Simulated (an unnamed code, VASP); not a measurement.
**InP: VASP beside the unnamed code**

Aim: how closely do two programs agree when they are given the same cell, functional and k mesh? The cell is taken from a series of runs on this material, whose earlier steps may have relaxed, scaled, displaced or heated it; both programs get it as it stands.

Method: plane waves, with VASP 6.6.1 beside it; PBE, in the unnamed code.

## 1. Starting point

It takes space group I-4m2 (No. 119, tetragonal). Conventional cell: a = 4.341 Å, b = 4.341 Å, c = 5.768 Å, α = 90.00°, β = 90.00°, γ = 90.00°. Nearest to P lie 4 In at 2.61 Å. In has 4 P at 2.61 Å nearest. Farther neighbours are not listed.

Coordinates:

```cif
data_structure
_symmetry_space_group_name_H-M 'P 1'
_symmetry_Int_Tables_number 1
_cell_length_a 4.2115
_cell_length_b 4.2115
_cell_length_c 4.3406
_cell_angle_alpha 58.981
_cell_angle_beta 58.981
_cell_angle_gamma 62.038
_cell_volume 54.33
loop_
_atom_site_label
_atom_site_type_symbol
_atom_site_fract_x
_atom_site_fract_y
_atom_site_fract_z
_atom_site_occupancy
P1 P 0.75000 0.75000 0.75000 1
In2 In 0.00000 0.00000 0.00000 1
```

## 2. The unnamed code: zone-centre phonons, PBE

The unnamed code runs on its PAW soft_1 files.

Second derivatives magnify differences that forces hide, and they need a tight electronic threshold.

Input file input.yaml:

```yaml
crystal:
  lattice:
    - [0.0, 3.0692555551, 2.8838426664]
    - [3.0692555551, 0.0, 2.8838426664]
    - [3.0692555551, 3.0692555551, 0.0]
  atoms:
    - { symbol: P, position: [0.75, 0.75, 0.75] }
    - { symbol: In, position: [0.0, 0.0, 0.0] }
kpoints:
  mp_grid: { grid: [20, 20, 20] }
hamiltonian:
  xc: pbe
  pseudopotentials: { kind: paw, paw: { folder: soft_1 } }
scf:
  occupations: { method: gaussian, width: 0.02 }
output:
  eigenvalues: true
phonons:
  method: dfpt
```

Launch:

```console
$ dft run input.yaml --threads 4 --pin off --max-ram 10240MiB --backend cpu --events-out ev --progress --plain --runs-dir out
```

Numbers of over 12 decimals in the logs are rounded to 6 here.

Output:

```text
zone centre: on kpoints.mp_grid the ground state, and the responses unless they are solved on pairs of k-points, stand on 1166 of the mesh's 8000 k-points, reduced under 4 symmetry operations, with k and −k counted as one. Each operation leaves every solved displacement unchanged or reverses it
Engine: dft, aarch64-unknown-linux-gnu
Pseudopotentials: kind: paw
Pseudopotential: P, paw, valence charge 5, recommended cutoff 420 eV (normal), soft_1/P.paw
Pseudopotential: In, paw, valence charge 13, recommended cutoff 420 eV (normal), soft_1/In.paw
Functional definition: PBE
  parameter kappa = 0.804
  parameter beta = 0.066725
  exchange = pbe_x(kappa = kappa, mu = beta*pi^2/3)
  correlation = pbe_c(beta = beta)
Crystal: 2 atoms, lattice volume = 54.333 Å³
Basis set: ecut = 420 eV, 1057 PW (Γ), exchange–correlation on 60×60×60 points (8 copies of the dense FFT grid, shifted against one another)
Bands: 13, of which v1, the nominal top of the filled ones, is band 9 counted from 1 (8 counted from 0)
Symmetry: 8 space group operations
k-points: 1166 of 8000 (irreducible under 4 space group operations, time reversal used)
Non-local potential: P, projectors of the file, l = 0: 2, l = 1: 2, l = 2: 1
Non-local potential: In, projectors of the file, l = 0: 2, l = 1: 2, l = 2: 2, l = 3: 1
PAW form: soft (Blöchl's): semilocal exchange-correlation on the pseudo side does not see the compensation charge
PAW one-centre angular grid: P, 110 points (default); XC on 64 Gauss nodes
PAW one-centre angular grid: In, 590 points (default); XC on 64 Gauss nodes
Initial density: superposition of atomic densities (chi_scale 0.1, normalization cell, long waves kept (reshape's long-wave potential 0.00 eV rms))
Initial wavefunctions: pseudopotential atomic-orbital guess
Functional: x = pbe(κ = 0.804, μ = 0.219515), c = pbe(β = 0.066725)
SCF iter   1: F=—  HF=-6354.251923 eV  |F-HF|=—  |Δ(HF+E_count)|=         —  Δρ=3.19e-2  dr2=8.14e-1  ethr=3.10e-3  ⟨swp⟩=6.7  Hψ=106600  notcnv=0
preconditioner: auto → none  [insulator: Δε(μ)=0.413 eV  Ē_g=14.193 eV  σ=0.020 eV  W_gap=1.00  n_scr=14 (ndim 8)  ℏωp=21.4 eV  f_vac=0.000  D(μ)=0.00/eV (n_scr^D=0)  ε∞_Penn≈3.3]
SCF iter   2: F=—  HF=-6354.064477 eV  |F-HF|=—  |Δ(HF+E_count)|=   1.87e-1  Δρ=1.51e-2  dr2=9.57e-2  ethr=3.10e-3  ⟨swp⟩=3.2  Hψ=35936  notcnv=0
SCF iter   3: F=—  HF=-6354.053726 eV  |F-HF|=—  |Δ(HF+E_count)|=   1.08e-2  Δρ=6.01e-3  dr2=1.57e-2  ethr=5.32e-4  ⟨swp⟩=2.4  Hψ=25484  notcnv=0
SCF iter   4: F=—  HF=-6354.053524 eV  |F-HF|=—  |Δ(HF+E_count)|=   2.03e-4  Δρ=8.96e-4  dr2=2.87e-4  ethr=8.72e-5  ⟨swp⟩=3.4  Hψ=30968  notcnv=0
SCF iter   5: F=—  HF=-6354.053479 eV  |F-HF|=—  |Δ(HF+E_count)|=   4.46e-5  Δρ=2.34e-4  dr2=1.38e-5  ethr=1.59e-6  ⟨swp⟩=2.0  Hψ=26792  notcnv=0
SCF iter   6: F=—  HF=-6354.053494 eV  |F-HF|=—  |Δ(HF+E_count)|=   1.46e-5  Δρ=2.92e-5  dr2=3.57e-7  ethr=7.69e-8  ⟨swp⟩=2.9  Hψ=25459  notcnv=0
SCF iter   7: F=—  HF=-6354.053494 eV  |F-HF|=—  |Δ(HF+E_count)|=   2.16e-7  Δρ=2.97e-6  dr2=5.13e-9  ethr=1.99e-9  ⟨swp⟩=2.0  Hψ=25644  notcnv=0
SCF iter   8: F=—  HF=-6354.053494 eV  |F-HF|=—  |Δ(HF+E_count)|=   3.05e-9  Δρ=3.69e-7  dr2=6.04e-11  ethr=2.85e-11  ⟨swp⟩=2.0  Hψ=19859  notcnv=0
SCF iter   9: F=-6354.053494 eV  HF=-6354.053494 eV  |F-HF|=2.73e-12  |Δ(HF+E_count)|=  3.55e-11  Δρ=8.34e-8  dr2=5.23e-12  ethr=1.00e-12  ⟨swp⟩=8.0  Hψ=88233  notcnv=0
SCF 1 converged in 9 iterations: F = -6354.053494 eV  dr2 = 5.23e-12
  greatest PAW one-centre occupation: 0.981 electrons in one spin orbital (limit 2), on the In atom at site 1 (counted from 0), in its partial waves of l = 2
DFPT response loops at Γ: preconditioner auto → none (the input reference at scf.mixing.eps_inf says where Resta's filter doesn't serve); β = 0.50; Broyden in place of MSR1
SCF converged after 9 iterations
Free energy (F): -6354.053494 eV
Harris-Foulkes:  -6354.053494 eV  (|F-HF|=2.73e-12)
Internal energy: -6354.053494 eV  (E = F + TS)
E sigma→0 (E₀):  -6354.053494 eV
Fermi energy:    6.317215 eV
--- Per-component energies (eV) ---
  E_band       = -65.253796
  E_kinetic    = 285.220241
  E_local      = -1375.792250  (includes V_loc(G=0)·N_el)
  E_nonlocal   = 359.471359
  E_hartree    = 550.215583
  E_xc         = -214.448844
  E_vxc        = -148.613471  (∫ρ·V_xc dr)
  E_paw        = -4768.253004  (= ΣΔE_a)
  E_vpaw       = -285.970978  (= ΣTr[D̂ρ^β])
  E_aug_tail   = 0.000144  (compensation charges beyond the density's cutoff)
  E_ewald      = -1190.466722
  E_smearing   = -0.000000  (= −TS)
  E_closure    = 0.000000  (closes the sum)
  Σ components = -6354.053494   (vs F -6354.053494, Δ=0.00e0)
--- Band table (eV; the first three rows and the last of 1166) ---
  k-point 0: bands = [... 5 lower, -4.9162, 6.0107, 6.0107, 6.2606, 6.3739, 10.1303, 10.2340, 10.2340]
  k-point 1: bands = [... 5 lower, -4.8907, 5.5525, 5.9792, 6.1597, 6.8339, 10.1256, 10.2764, 10.2780]
  k-point 2: bands = [... 5 lower, -4.8149, 4.8759, 5.8916, 6.0840, 7.2805, 10.1398, 10.3904, 10.4205]
  k-point 1165: bands = [... 5 lower, -2.7476, 0.9049, 3.8172, 3.8172, 7.8013, 8.0025, 15.1445, 15.1445]
--- Phonons (Γ-DFPT): 4 representative perturbations + reference, on 1166 of 8000 k-points (Σ response iterations 12) ---
  k mesh reduced under 4 symmetry operations, with k and −k counted as one. Each operation leaves every solved displacement unchanged or reverses it
  ASR residual: 7.545e-5 → 0.000e0 eV/Å²; symmetrization residual: 2.503e-6 eV/Å²
  ASR residual per site (eV/Å²): 7.55e-5 2.19e-5
  Γ frequencies (cm⁻¹): 0.00 0.00 0.00 270.01 274.30 274.30
  non-analytic LO–TO correction: not included (Born effective charges unavailable; polar crystals: no LO–TO splitting at Γ)
```

Run time: 74 s. Hardware: 4 threads of Arm Neoverse V2, shared host; peak memory 2.4 GiB.

[end of part 1 of 2]

[Lines on the potential files, build, host, timing and source positions are cut from VASP's logs without a mark.]

[Logs are printed without paths, hosts, clocks, repeated set-up lines and the standing remarks that a program may print on its own settings, such as how far it seeks lower states.]

[Hosts, paths, dates, database ids (printed as entryN), source tags and the programs' standing remarks are cut or masked in the printed files.]

[VASP runs that did not converge can be left out without a line of their own.]
